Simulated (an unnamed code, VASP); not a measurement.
# BiClO in two plane-wave programs

Aim: how closely do two programs agree when they are given the same cell, functional and k mesh?

Method: plane waves, with VASP 6.6.1 beside it; band structure at r2SCANh with an exact-exchange share of 0.1, in the unnamed code.

## (1) Starting point

It takes space group P4/nmm (No. 129, tetragonal). Conventional cell: a = 3.886 Å, b = 3.886 Å, c = 7.349 Å, α = 90.00°, β = 90.00°, γ = 90.00°. Bi has 4 O at 2.31 Å and 4 Cl at 3.06 Å nearest. Cl has 4 Bi at 3.06 Å nearest. Nearest to O lie 4 Bi at 2.31 Å. Farther neighbours and most contacts between anions are not listed.

## (2) VASP: band structure, r2SCANh with an exact-exchange share of 0.1

Levels along a path test the potential and the projectors away from the mesh points.

Lines of VASP's logs that name or quote its potential files are left out.

The run reads the wave functions of an earlier VASP run, which isn't shown here.

Contents of INCAR:

```
SYSTEM = BiClO
PREC = Accurate
ENCUT = 520
EDIFF = 1E-06
NELM = 100
ISMEAR = 0
SIGMA = 0.02
LREAL = .FALSE.
ALGO = Normal
LHFCALC = .TRUE.
AEXX = 0.1
METAGGA = R2SCAN
LASPH = .TRUE.
NBANDS = 34
PRECFOCK = Fast
HFRCUT = -1
LORBIT = 11
LWAVE = .FALSE.
LCHARG = .FALSE.
KPAR = 4
```

Contents of POSCAR:

```
BiClO
1.0
    3.8855100000      0.0000000000      0.0000000000
    0.0000000000      3.8855100000      0.0000000000
    0.0000000000      0.0000000000      7.3489000000
Bi Cl O
2 2 2
Direct
    0.5000000000      0.0000000000      0.3290400000
    0.0000000000      0.5000000000      0.6709600000
    0.0000000000      0.5000000000      0.1472000000
    0.5000000000      0.0000000000      0.8528000000
    0.0000000000      0.0000000000      0.5000000000
    0.5000000000      0.5000000000      0.5000000000
```

Contents of KPOINTS:

```
Automatic mesh
0
Gamma
4 4 2
0 0 0
```

Contents of KPOINTS_OPT:

```
Line mode
6
Line-mode
Reciprocal
  0.00000000   0.00000000   0.00000000 GAMMA
  0.00000000   0.50000000   0.00000000 X

  0.00000000   0.50000000   0.00000000 X
  0.50000000   0.50000000   0.00000000 M

  0.50000000   0.50000000   0.00000000 M
  0.00000000   0.00000000   0.00000000 GAMMA

  0.00000000   0.00000000   0.00000000 GAMMA
  0.00000000   0.00000000   0.50000000 Z

  0.00000000   0.00000000   0.50000000 Z
  0.00000000   0.50000000   0.50000000 R

  0.00000000   0.50000000   0.50000000 R
  0.50000000   0.50000000   0.50000000 A

  0.50000000   0.50000000   0.50000000 A
  0.00000000   0.00000000   0.50000000 Z

  0.00000000   0.50000000   0.00000000 X
  0.00000000   0.50000000   0.50000000 R

  0.50000000   0.50000000   0.00000000 M
  0.50000000   0.50000000   0.50000000 A
```

PAW data sets: Bi_d, Cl and O (PBE family, release 64).

The run is started by

```sh
$ mpirun -np 8 vasp_std
```

Numbers of over 12 decimals in the logs are rounded to 6 here.

The program printed:

```text
[banner, memory and clock lines left out]
running    8 mpi-ranks, on    1 nodes
 distrk:  each k-point on    2 cores,    4 groups
 distr:  one band on    1 cores,    2 groups

 POSCAR found type information on POSCAR BiClO
 POSCAR found :  3 types and       6 ions
|                                                                             |
|           W    W    AA    RRRRR   N    N  II  N    N   GGGG   !!!           |
|           W    W   A  A   R    R  NN   N  II  NN   N  G    G  !!!           |
|           W    W  A    A  R    R  N N  N  II  N N  N  G       !!!           |
|           W WW W  AAAAAA  RRRRR   N  N N  II  N  N N  G  GGG   !            |
|           WW  WW  A    A  R   R   N   NN  II  N   NN  G    G                |
|           W    W  A    A  R    R  N    N  II  N    N   GGGG   !!!           |
|                                                                             |
|     For optimal performance we recommend to set                             |
|       NCORE = 2 up to number-of-cores-per-socket                            |
|     NCORE specifies how many cores store one orbital (NPAR=cpu/NCORE).      |
|     This setting can greatly improve the performance of VASP for DFT.       |
|     The default, NCORE=1 might be grossly inefficient on modern             |
|     multi-core architectures or massively parallel machines. Do your        |
|     Unfortunately you need to use the default for GW and RPA                |
|     calculations (for HF NCORE is supported but not extensively tested      |
|     yet).                                                                   |
|                                                                             |

|                                                                             |
|               ----> ADVICE to this user running VASP <----                  |
|                                                                             |
|     You enforced a specific xc type in the INCAR file but a different       |
|     [... a line on the potential file left out ...]
|     I HOPE YOU KNOW WHAT YOU ARE DOING!                                     |
|                                                                             |

 LDA part: xc-table for (None), standard interpolation
 found WAVECAR, reading the header
 POSCAR, INCAR and KPOINTS ok, starting setup
 FFT: planning ... GRIDC
 FFT: planning ... GRID_SOFT
 FFT: planning ... GRID
 HFRCUT set to (new)   9.463677
 reading WAVECAR
 the WAVECAR file was read successfully
 initial charge from wavefunction
 entering main loop
       N       E                     dE             d eps       ncg     rms          rms(c)
DAV:   1    -0.141683805002E+03   -0.14168E+03   -0.16408E+00   834   0.122E+01    0.237E+00
DAV:   2    -0.141628534857E+03    0.55270E-01   -0.18900E-01   962   0.374E+00    0.142E+00
DAV:   3    -0.141626588036E+03    0.19468E-02   -0.70611E-02   934   0.161E+00    0.862E-01
DAV:   4    -0.141624921321E+03    0.16667E-02   -0.81308E-03  1048   0.829E-01    0.505E-01
DAV:   5    -0.141625175326E+03   -0.25400E-03   -0.33336E-03  1024   0.364E-01    0.334E-01
DAV:   6    -0.141625115778E+03    0.59548E-04   -0.25591E-04  1122   0.140E-01    0.202E-01
DAV:   7    -0.141625131602E+03   -0.15825E-04   -0.12456E-04   876   0.757E-02    0.113E-01
DAV:   8    -0.141625137533E+03   -0.59312E-05   -0.17597E-05  1040   0.402E-02    0.645E-02
DAV:   9    -0.141625140717E+03   -0.31840E-05   -0.93208E-06   838   0.241E-02    0.372E-02
DAV:  10    -0.141625142073E+03   -0.13556E-05   -0.22979E-06   642   0.122E-02    0.223E-02
DAV:  11    -0.141625142684E+03   -0.61086E-06   -0.11647E-06   420   0.943E-03
   1 F= -.14162514E+03 E0= -.14162514E+03  d E =-.370070E-19
 Start KPOINTS_OPT (optional k-point list driver)
k-point batch [1-12\54]
       N       E                     dE             ncg
DAV:   1     0.380971079488E+04   -0.11571E+05      816
DAV:   2    -0.406093751099E+04   -0.78706E+04      856
DAV:   3    -0.533590841436E+04   -0.12750E+04     1010
DAV:   4    -0.541453176315E+04   -0.78623E+02      936
DAV:   5    -0.541720934342E+04   -0.26776E+01     1174
DAV:   6    -0.541726792920E+04   -0.58586E-01     1078
DAV:   7    -0.541726904731E+04   -0.11181E-02     1170
DAV:   8    -0.541726908748E+04   -0.40170E-04     1048
DAV:   9    -0.541726908801E+04   -0.52851E-06      672
[...]
k-point batch [49-54\54]
       N       E                     dE             ncg
DAV:   1     0.113951282526E+05   -0.10246E+05      416
DAV:   2     0.743959214828E+04   -0.39555E+04      448
DAV:   3     0.685706559637E+04   -0.58253E+03      476
DAV:   4     0.682525788774E+04   -0.31808E+02      464
DAV:   5     0.682412911335E+04   -0.11288E+01      558
DAV:   6     0.682410107649E+04   -0.28037E-01      558
DAV:   7     0.682410068420E+04   -0.39228E-03      558
DAV:   8     0.682410067690E+04   -0.73022E-05      534
DAV:   9     0.682410067678E+04   -0.11895E-06      326
```

Parts of OUTCAR (step 2):

```text
ion  position               nearest neighbor table
   1  0.500  0.000  0.329-   5 2.31   6 2.31   6 2.31   5 2.31   3 3.06   3 3.06   3 3.06   3 3.06
                             2 3.72   2 3.72   2 3.72   2 3.72
   2  0.000  0.500  0.671-   5 2.31   6 2.31   5 2.31   6 2.31   4 3.06   4 3.06   4 3.06   4 3.06
                             1 3.72   1 3.72   1 3.72   1 3.72
   3  0.000  0.500  0.147-   1 3.06   1 3.06   1 3.06   1 3.06
   4  0.500  0.000  0.853-   2 3.06   2 3.06   2 3.06   2 3.06
   5  0.000  0.000  0.500-   1 2.31   2 2.31   2 2.31   1 2.31
   6  0.500  0.500  0.500-   1 2.31   2 2.31   1 2.31   2 2.31

  LATTYP: Found a simple tetragonal cell.
 ALAT       =     3.8855100000
 C/A-ratio  =     1.8913604649

 Subroutine GETGRP returns: Found 16 space group operations
 (whereof  8 operations were pure point group operations)

The static configuration has the point symmetry D_2d.
 The point group associated with its full space group is D_4h.

 Found     12 irreducible k-points:

   k-points           NKPTS =     12   k-points in BZ     NKDIM =     32   number of bands    NBANDS=     34

   dimension x,y,z NGX =    30 NGY =   30 NGZ =   56
   dimension x,y,z NGXF=    60 NGYF=   60 NGZF=  112

   ENCUT  =  520.0 eV  38.22 Ry    6.18 a.u.   7.22  7.22 13.66*2*pi/ulx,y,z

   NELECT =      56.0000    total number of electrons

 k-points in reciprocal lattice and weights: Automatic mesh
   0.00000000  0.00000000  0.00000000       0.031
   0.25000000  0.00000000  0.00000000       0.125
   0.50000000  0.00000000  0.00000000       0.062
   0.25000000  0.25000000  0.00000000       0.125
   0.50000000  0.25000000  0.00000000       0.125
   0.50000000  0.50000000  0.00000000       0.031
   0.00000000  0.00000000  0.50000000       0.031
   0.25000000  0.00000000  0.50000000       0.125
   0.50000000  0.00000000  0.50000000       0.062
   0.25000000  0.25000000  0.50000000       0.125
   0.50000000  0.25000000  0.50000000       0.125
   0.50000000  0.50000000  0.50000000       0.031

  exchange ACFDT corr.  =         0.00000000  see jH, gK, PRB 81, 115126

 average (electrostatic) potential at core
       1-108.5859       2-108.5859       3 -90.1045       4 -90.1045       5 -69.7830
       6 -69.7830

 E-fermi :   4.1624

 k-point     1 :       0.0000    0.0000    0.0000
  band No.  band energies     occupation
    ...
     24       2.4771      2.00000
     25       2.8889      2.00000
     26       2.8889      2.00000
     27       3.0242      2.00000
     28       3.3308      2.00000
     29       8.3200      0.00000
     30       8.9949      0.00000
     31      10.6625      0.00000
     32      10.6625      0.00000
     33      12.6400      0.00000
    ...

 k-point     2 :       0.2500    0.0000    0.0000
  band No.  band energies     occupation
    ...
     24       2.6362      2.00000
     25       2.9178      2.00000
     26       3.4288      2.00000
     27       3.7363      2.00000
     28       3.7495      2.00000
     29       9.6371      0.00000
     30       9.9678      0.00000
     31      10.1125      0.00000
     32      10.3412      0.00000
     33      11.0428      0.00000
    ...

 k-point     3 :       0.5000    0.0000    0.0000
  band No.  band energies     occupation
    ...
     24       2.9152      2.00000
     25       3.0245      2.00000
     26       3.0245      2.00000
     27       4.0387      2.00000
     28       4.0387      2.00000
     29       9.8922      0.00000
     30       9.8922      0.00000
     31      10.5383      0.00000
     32      10.5383      0.00000
     33      11.2287      0.00000
    ...

  energy-cutoff  :      520.00
  volume of cell :      110.95
      direct lattice vectors                 reciprocal lattice vectors
     3.885510000  0.000000000  0.000000000     0.257366472  0.000000000  0.000000000
     0.000000000  3.885510000  0.000000000     0.000000000  0.257366472  0.000000000
     0.000000000  0.000000000  7.348900000     0.000000000  0.000000000  0.136074787

 POSITION                                       TOTAL-FORCE (eV/Angst)
 -----------------------------------------------------------------------------------
      1.94276      0.00000      2.41808        -0.000000      0.000000      0.101836
      0.00000      1.94276      4.93082        -0.000000     -0.000000     -0.101836
      0.00000      1.94276      1.08176         0.000000      0.000000      0.057056
      1.94276      0.00000      6.26714        -0.000000      0.000000     -0.057056
      0.00000      0.00000      3.67445         0.000000     -0.000000      0.000000
      1.94276      1.94276      3.67445        -0.000000     -0.000000      0.000000
 -----------------------------------------------------------------------------------
    total drift:                                0.000000     -0.000004     -0.000000

  FREE ENERGIE OF THE ION-ELECTRON SYSTEM (eV)
  ---------------------------------------------------
  free  energy   TOTEN  =      -141.6251426839 eV

  energy  without entropy=     -141.6251426839  energy(sigma->0) =     -141.62514268

 total charge
# of ion       s       p       d       tot
------------------------------------------
    1        1.649   0.783  10.011  12.443
    2        1.649   0.783  10.011  12.443
    3        1.606   3.568   0.000   5.174
    4        1.606   3.568   0.000   5.174
    5        1.579   3.463   0.000   5.042
    6        1.579   3.463   0.000   5.042
--------------------------------------------------
tot          9.667  15.629  20.022  45.318

[... 3 further parts left out ...]
```

The k-mesh is coarse for unscreened exact exchange, which converges slowly with it. Spin-orbit coupling is off here; with elements this heavy it splits and shifts levels by tenths of an eV or more.

(Continued in part 2 of 2.)

[Lines on the potential files, build, host, timing and source positions are cut from VASP's logs without a mark.]

[Logs are printed without paths, hosts, clocks, repeated set-up lines and the standing remarks that a program may print on its own settings, such as how far it seeks lower states.]

[Hosts, paths, dates, database ids (printed as entryN), source tags and the programs' standing remarks are cut or masked in the printed files.]
